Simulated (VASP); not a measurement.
# CsNa3 (Fm-3m) in VASP: notebook

CsNa3 is run at these levels: r2SCAN+D3(BJ); tasks: single point.

Everything below comes from runs of VASP 6.6.1. Logs are shortened: lines on timing, memory, paths and dates and some standing lists are left out, and cuts for length are marked.

### 1 The cell of the first run

It takes space group Fm-3m (No. 225, cubic). Conventional cell: a = 9.462 Å, b = 9.462 Å, c = 9.462 Å, α = 90.00°, β = 90.00°, γ = 90.00°. Cs (site symmetry m-3m) has 14 Na at 4.10 to 4.73 Å within 5.4 Å. Within 5.4 Å of Na (site symmetry -43m) lie 4 Cs at 4.10 Å and 10 Na at 4.10 to 4.73 Å. Na (site symmetry m-3m) has 8 Na at 4.10 Å and 6 Cs at 4.73 Å within 5.4 Å.

### 2 Single point, r2SCAN+D3(BJ)

POSCAR reads:

```
CsNa3
1.0
    0.0000000000      4.7311220000      4.7311220000
    4.7311220000      0.0000000000      4.7311220000
    4.7311220000      4.7311220000      0.0000000000
Cs Na
1 3
Direct
    0.0000000000      0.0000000000      0.0000000000
    0.2500000000      0.2500000000      0.2500000000
    0.7500000000      0.7500000000      0.7500000000
    0.5000000000      0.5000000000      0.5000000000
```

INCAR.step1 reads:

```
SYSTEM = CsNa3
PREC = Accurate
ENCUT = 550
ISMEAR = 1
SIGMA = 0.02
LREAL = .False.
LASPH = .True.
NELM = 120
NBANDS = 23
GGA = PE
ALGO = Normal
EDIFF = 1E-5
LWAVE = .True.
LCHARG = .False.
GGA_COMPAT = .False.
```

INCAR.step2 reads:

```
SYSTEM = CsNa3
PREC = Accurate
ENCUT = 550
EDIFF = 1E-6
ISMEAR = 1
SIGMA = 0.02
LREAL = .False.
LASPH = .True.
NELM = 120
ALGO = Normal
ISIF = 2
LWAVE = .False.
LCHARG = .False.
METAGGA = R2SCAN
LMIXTAU = .True.
IVDW = 12
VDW_S6 = 1.0
VDW_S8 = 0.78981345
VDW_A1 = 0.49484001
VDW_A2 = 5.73083694
NBANDS = 23
ISTART = 1
GGA_COMPAT = .False.
```

KPOINTS reads:

```
regular mesh
0
Gamma
  4 4 4
  0 0 0
```

Potentials or basis: VASP PAW PBE potentials, release 64 (Cs_sv, Na_pv).

Run with:

```sh
$ cat potpaw_PBE.64/Cs_sv/POTCAR potpaw_PBE.64/Na_pv/POTCAR > POTCAR
$ cp INCAR.step1 INCAR
$ mpirun -np 1 vasp_std > vasp.out
$ cp INCAR.step2 INCAR
$ mpirun -np 1 vasp_std > vasp.out
```

OUTCAR:

```text
SYSTEM = CsNa3
   PREC = Accurate
   ENCUT = 550
   EDIFF = 1E-6
   ISMEAR = 1
   LREAL = .False.
   LASPH = .True.
   NELM = 120
   ISIF = 2
   METAGGA = R2SCAN
   IVDW = 12
   ISTART = 1
 IVDW          = 12

 ion  position               nearest neighbor table
   1  0.000  0.000  0.000-
   2  0.250  0.250  0.250-
   3  0.750  0.750  0.750-
   4  0.500  0.500  0.500-

  LATTYP: Found a face centered cubic cell.
 ALAT       =     9.4622440000

  Lattice vectors:

 A1 = (   0.0000000000,   4.7311220000,   4.7311220000)
 A2 = (   4.7311220000,   0.0000000000,   4.7311220000)
 A3 = (   4.7311220000,   4.7311220000,   0.0000000000)

Analysis of symmetry for initial positions (statically):
=====================================================================
 Subroutine PRICEL returns:
 Original cell was already a primitive cell.

 Routine SETGRP: Setting up the symmetry group for a
 face centered cubic supercell.

 Subroutine GETGRP returns: Found 48 space group operations
 (whereof 48 operations were pure point group operations)
 out of a pool of 48 trial point group operations.

The static configuration has the point symmetry O_h .

Analysis of symmetry for dynamics (positions and initial velocities):
=====================================================================
 Subroutine PRICEL returns:
 Original cell was already a primitive cell.

 Routine SETGRP: Setting up the symmetry group for a
 face centered cubic supercell.

 Subroutine GETGRP returns: Found 48 space group operations
 (whereof 48 operations were pure point group operations)
 out of a pool of 48 trial point group operations.

The dynamic configuration has the point symmetry O_h .

 Subroutine INISYM returns: Found 48 space group operations
 (whereof 48 operations are pure point group operations),
 and found     1 'primitive' translations

----------------------------------------------------------------------------------------

                                     Primitive cell

  volume of cell :     211.7983

  direct lattice vectors                    reciprocal lattice vectors
     0.000000000  4.731122000  4.731122000    -0.105683176  0.105683176  0.105683176
     4.731122000  0.000000000  4.731122000     0.105683176 -0.105683176  0.105683176
     4.731122000  4.731122000  0.000000000     0.105683176  0.105683176 -0.105683176

  length of vectors
     6.690816898  6.690816898  6.690816898     0.183048631  0.183048631  0.183048631

  position of ions in fractional coordinates (direct lattice)
     0.000000000  0.000000000  0.000000000
     0.250000000  0.250000000  0.250000000
     0.750000000  0.750000000  0.750000000
     0.500000000  0.500000000  0.500000000

  ion indices of the primitive-cell ions
   primitive index   ion index
                 1           1
                 2           2
                 3           3
                 4           4

----------------------------------------------------------------------------------------

 KPOINTS: regular mesh

Automatic generation of k-mesh.
 Grid dimensions read from file:
 generate k-points for:    4    4    4

 Generating k-lattice:

  Cartesian coordinates                     Fractional coordinates (reciprocal lattice)
    -0.026420794  0.026420794  0.026420794     0.250000000  0.000000000  0.000000000
     0.026420794 -0.026420794  0.026420794     0.000000000  0.250000000  0.000000000
     0.026420794  0.026420794 -0.026420794     0.000000000  0.000000000  0.250000000

  Length of vectors
     0.045762158  0.045762158  0.045762158

  Shift w.r.t. Gamma in fractional coordinates (k-lattice)
     0.000000000  0.000000000  0.000000000

 Subroutine IBZKPT returns following result:
 ===========================================

 Found      8 irreducible k-points:

 Following reciprocal coordinates:
            Coordinates               Weight
  0.000000  0.000000  0.000000      1.000000
  0.250000  0.000000  0.000000      8.000000
  0.500000  0.000000  0.000000      4.000000
  0.250000  0.250000  0.000000      6.000000
  0.500000  0.250000  0.000000     24.000000
 -0.250000  0.250000  0.000000     12.000000
  0.500000  0.500000  0.000000      3.000000
 -0.250000  0.500000  0.250000      6.000000
   k-points           NKPTS =      8   k-points in BZ     NKDIM =      8   number of bands    NBANDS=     23
   number of dos      NEDOS =    301   number of ions     NIONS =      4
   total plane-waves  NPLWV = 157464
   dimension x,y,z NGX =    54 NGY =   54 NGZ =   54
   dimension x,y,z NGXF=   108 NGYF=  108 NGZF=  108
   ions per type =               1   3
   NGX,Y,Z   is equivalent  to a cutoff of  13.42, 13.42, 13.42 a.u.
   NGXF,Y,Z  is equivalent  to a cutoff of  26.83, 26.83, 26.83 a.u.
 SYSTEM =  CsNa3
   PREC   = accura    normal or accurate (medium, high low for compatibility)
   ISTART =      1    job   : 0-new  1-cont  2-samecut
   ICHARG =      0    charge: 1-file 2-atom 10-const
   ISPIN  =      1    spin polarized calculation?
   LNONCOLLINEAR =      F non collinear calculations
   LSORBIT =      F    spin-orbit coupling
   LASPH  =      T    aspherical Exc in radial PAW
   ENCUT  =  550.0 eV  40.42 Ry    6.36 a.u.  12.79 12.79 12.79*2*pi/ulx,y,z
   NELM   =    120;   NELMIN=  2; NELMDL=  0     # of ELM steps
   EDIFF  = 0.1E-05   stopping-criterion for ELM
   LREAL  =      F    real-space projection
   EDIFFG = 0.1E-04   stopping-criterion for IOM
   NSW    =      0    number of steps for IOM
   IBRION =     -1    ionic relax: 0-MD 1-quasi-New 2-CG
   NFREE  =      0    steps in history (QN), initial steepest desc. (CG)
   ISIF   =      2    stress and relaxation
   ISYM   =      2    0-nonsym 1-usesym 2-fastsym
   POTIM  = 0.5000    time-step for ionic-motion
   TEBEG  =    0.0;   TEEND  =   0.0 temperature during run
   PSTRESS=    0.0 pullay stress
   NELECT =      30.0000    total number of electrons
   NUPDOWN=      -1.0000    fix difference up-down
   EMIN   =  10.00;   EMAX   =-10.00  energy-range for DOS
   EFERMI =   0.00;   METHOD = LEGACY
   ISMEAR =     1;   SIGMA  =   0.02  broadening in eV -4-tet -1-fermi 0-gaus
   EFERMI_NEDOS =   21; number of points for ismear=-14 and -15
   IALGO  =     38    algorithm
   IMIX   =      4    mixing-type and parameters
     AMIX     =   0.40;   BMIX     =  1.00
     AMIX_MAG =   1.60;   BMIX_MAG =  1.00
  volume/ion in A,a.u.               =      52.95       357.32
  Fermi-wavevector in a.u.,A,eV,Ry     =   0.853377  1.612649  9.908482  0.728253
  Thomas-Fermi vector in A             =   1.969810
   LORBIT       =      0    0 simple, 1 ext, 2 COOP (PROOUT), +10 PAW based schemes
   METAGGA = R2SCAN    functional components
   LHFCALC =     F    Hartree Fock is set to
   AEXX    =    0.0000 exact exchange contribution
   IVDW    =    12    specifies the selected vdW correction
   LEPSILON=     F    determine dielectric tensor
   LRPA    =     F    only Hartree local field effects (RPA)
 non-spin polarized calculation
 Methfessel and Paxton  Order N= 1 SIGMA  =   0.02
  energy-cutoff  :      550.00
  volume of cell :      211.80
 maximum number of plane-waves:      6230
 NGX is ok and might be reduce to    54
   NGX = 25   NGY = 25   NGZ = 25

 number of electron      30.0000025 magnetization

 Free energy of the ion-electron system (eV)
  ---------------------------------------------------
  ext. energy  EPLUGINS =         0.00000000
  ---------------------------------------------------
  free energy    TOTEN  =       -35.33155274 eV

  energy without entropy =      -35.33077909  energy(sigma->0) =      -35.33129486

 E-fermi :   0.4586     XC(G=0):  -6.5261

 val. band max:        0.4523318871   @ k =  -0.2500   0.2500   0.0000
 cond. band min:       0.5470182294   @ k =  -0.2500   0.5000   0.2500
 fundamental gap:      0.0946863423
 Fermi energy:         0.4585627467

 k-point     1 :       0.0000    0.0000    0.0000
  band No.  band energies     occupation
      1     -25.9450      2.00000
      2     -25.9450      2.00000
      3     -25.9450      2.00000
      4     -25.9439      2.00000
      5     -25.9439      2.00000
      6     -25.9439      2.00000
[... 15 lines left out ...]
     22       3.1424      0.00000
     23       3.3952      0.00000

 k-point     2 :       0.2500    0.0000    0.0000
  band No.  band energies     occupation
      1     -25.9449      2.00000
      2     -25.9448      2.00000
      3     -25.9448      2.00000
      4     -25.9441      2.00000
      5     -25.9441      2.00000
      6     -25.9441      2.00000
[... 15 lines left out ...]
     22       4.1688      0.00000
     23       4.2689      0.00000

 k-point     3 :       0.5000    0.0000    0.0000
  band No.  band energies     occupation
      1     -25.9445      2.00000
      2     -25.9445      2.00000
      3     -25.9445      2.00000
      4     -25.9445      2.00000
      5     -25.9444      2.00000
      6     -25.9444      2.00000
[... 15 lines left out ...]
     22       3.7619      0.00000
     23       3.7619      0.00000

 k-point     4 :       0.2500    0.2500    0.0000
  band No.  band energies     occupation
      1     -25.9451      2.00000
      2     -25.9451      2.00000
      3     -25.9446      2.00000
      4     -25.9443      2.00000
      5     -25.9438      2.00000
      6     -25.9438      2.00000
[... 15 lines left out ...]
     22       4.0350      0.00000
     23       4.8994      0.00000

 k-point     5 :       0.5000    0.2500    0.0000
  band No.  band energies     occupation
      1     -25.9451      2.00000
      2     -25.9449      2.00000
      3     -25.9449      2.00000
      4     -25.9440      2.00000
      5     -25.9440      2.00000
      6     -25.9439      2.00000
[... 15 lines left out ...]
     22       4.1459      0.00000
     23       4.2861      0.00000

 k-point     6 :      -0.2500    0.2500    0.0000
  band No.  band energies     occupation
      1     -25.9451      2.00000
      2     -25.9445      2.00000
      3     -25.9445      2.00000
      4     -25.9444      2.00000
      5     -25.9444      2.00000
      6     -25.9438      2.00000
[... 15 lines left out ...]
     22       4.3194      0.00000
     23       4.3669      0.00000

 k-point     7 :       0.5000    0.5000    0.0000
  band No.  band energies     occupation
      1     -25.9453      2.00000
      2     -25.9451      2.00000
      3     -25.9451      2.00000
      4     -25.9438      2.00000
      5     -25.9438      2.00000
      6     -25.9437      2.00000
[... 15 lines left out ...]
     22       4.0075      0.00000
     23       5.6687      0.00000

 k-point     8 :      -0.2500    0.5000    0.2500
  band No.  band energies     occupation
      1     -25.9453      2.00000
      2     -25.9452      2.00000
      3     -25.9445      2.00000
      4     -25.9445      2.00000
      5     -25.9437      2.00000
      6     -25.9437      2.00000
[... 15 lines left out ...]
     22       4.1240      0.00000
     23       5.5272      0.00000

------------------------ aborting loop because EDIFF is reached ----------------------------------------

 Edisp (eV)   -0.23548

 E8    (eV) :    -0.0998

  FORCE on cell =-STRESS in cart. coord.  units (eV):
  Direction    XX          YY          ZZ          XY          YZ          ZX
  --------------------------------------------------------------------------------------
  -------------------------------------------------------------------------------------
  Total       0.07015     0.07015     0.07015     0.00000     0.00000    -0.00000
  in kB       0.53064     0.53064     0.53064     0.00000     0.00000    -0.00000
  external pressure =        0.53 kB  Pullay stress =        0.00 kB

 VOLUME and BASIS-vectors are now :
 -----------------------------------------------------------------------------
  energy-cutoff  :      550.00
  volume of cell :      211.80
      direct lattice vectors                 reciprocal lattice vectors
     0.000000000  4.731122000  4.731122000    -0.105683176  0.105683176  0.105683176
     4.731122000  0.000000000  4.731122000     0.105683176 -0.105683176  0.105683176
     4.731122000  4.731122000  0.000000000     0.105683176  0.105683176 -0.105683176

 POSITION                                       TOTAL-FORCE (eV/Angst)
 -----------------------------------------------------------------------------------
      0.00000      0.00000      0.00000         0.000000      0.000000      0.000000
      2.36556      2.36556      2.36556        -0.000000      0.000000     -0.000000
      7.09668      7.09668      7.09668         0.000000     -0.000000     -0.000000
      4.73112      4.73112      4.73112         0.000000      0.000000      0.000000
 -----------------------------------------------------------------------------------
    total drift:                                0.000000      0.000000      0.000000

  FREE ENERGIE OF THE ION-ELECTRON SYSTEM (eV)
  ---------------------------------------------------
  free  energy   TOTEN  =       -35.5670299060 eV

  energy  without entropy=      -35.5662562542  energy(sigma->0) =      -35.56677202
```

Run time: 3.9 min. Hardware: 1 thread of Intel Xeon Platinum 8488C (Sapphire Rapids), shared host; peak memory 0.42 GiB.

What came out:

```
Free energy                : -35.5670 eV
Pressure                   : 0.1 GPa
Band gap on the k mesh     : zero (bands 15 and 16 overlap by 1.72 eV)
Dispersion energy per atom : -0.059 eV
```

Caveat: the PAW data sets were made with another functional, which shifts forces and pressure a little; spin-orbit coupling is left out, which moves the levels of the heavy elements.

### 3 Single point, r2SCAN+D3(BJ)

POSCAR is that of step 2.

INCAR.step1 reads:

```
PREC     = Accurate       # precision mode
ENCUT    = 550            # plane-wave cutoff, eV
ISMEAR   = 1              # smearing method
SIGMA    = 0.02           # smearing width, eV
LREAL    = F              # projectors in reciprocal space
LASPH    = T              # aspherical terms in the spheres
NELM     = 120            # most SCF steps
NBANDS   = 23             # bands
GGA      = PE             # functional
ALGO     = Normal         # electronic algorithm
EDIFF    = 1E-5           # SCF threshold, eV
LWAVE    = T              # write WAVECAR
LCHARG   = F              # write CHGCAR
GGA_COMPAT= F
```

INCAR.step2 reads:

```
PREC     = Accurate       # precision mode
ENCUT    = 550            # plane-wave cutoff, eV
EDIFF    = 1E-6           # SCF threshold, eV
ISMEAR   = 1              # smearing method
SIGMA    = 0.02           # smearing width, eV
LREAL    = F              # projectors in reciprocal space
LASPH    = T              # aspherical terms in the spheres
NELM     = 120            # most SCF steps
ALGO     = Normal         # electronic algorithm
ISIF     = 2              # what is computed and relaxed
LWAVE    = F              # write WAVECAR
LCHARG   = F              # write CHGCAR
METAGGA  = R2SCAN         # meta-GGA
LMIXTAU  = T            
IVDW     = 12             # dispersion correction
VDW_S6   = 1.0          
VDW_S8   = 0.78981345   
VDW_A1   = 0.49484001   
VDW_A2   = 5.73083694   
NBANDS   = 23             # bands
ISTART   = 1            
GGA_COMPAT= F
```

KPOINTS reads:

```
regular mesh
0
Gamma
  4 4 4
```

Potentials or basis: VASP PAW PBE potentials, release 64 (Cs_sv, Na_pv).

Run with:

```sh
$ cat potpaw_PBE.64/Cs_sv/POTCAR potpaw_PBE.64/Na_pv/POTCAR > POTCAR
$ cp INCAR.step1 INCAR
$ mpirun -np 1 vasp_std > vasp.out
$ cp INCAR.step2 INCAR
$ mpirun -np 1 vasp_std > vasp.out
```

Wall time 3.5 min (1 thread of Intel Xeon Platinum 8488C (Sapphire Rapids), shared host); peak memory 0.43 GiB.

It converged, with:

```
Free energy                : -35.5670 eV
Pressure                   : 0.1 GPa
Band gap on the k mesh     : zero (bands 15 and 16 overlap by 1.72 eV)
Dispersion energy per atom : -0.059 eV
```

Levels at points of the mesh, in eV from the Fermi level:
| k point | band 12 | band 13 | band 14 | band 15 | band 16 | band 17 | band 18 | band 19 |
| --- | --- | --- | --- | --- | --- | --- | --- | --- |
| (0.00, 0.00, 0.00) | -10.61 | -10.61 | -2.73 | 1.26 | 1.26 | 1.26 | 2.51 | 2.51 |
| (0.50, 0.00, 0.00) | -10.62 | -10.62 | -1.28 | -1.27 | 1.03 | 1.03 | 2.34 | 2.58 |
| (0.50, 0.50, 0.00) | -10.62 | -10.62 | -1.01 | -0.75 | 0.15 | 0.97 | 0.97 | 1.84 |

Caveat: the PAW data sets were made with another functional, which shifts forces and pressure a little; spin-orbit coupling is left out, which moves the levels of the heavy elements.
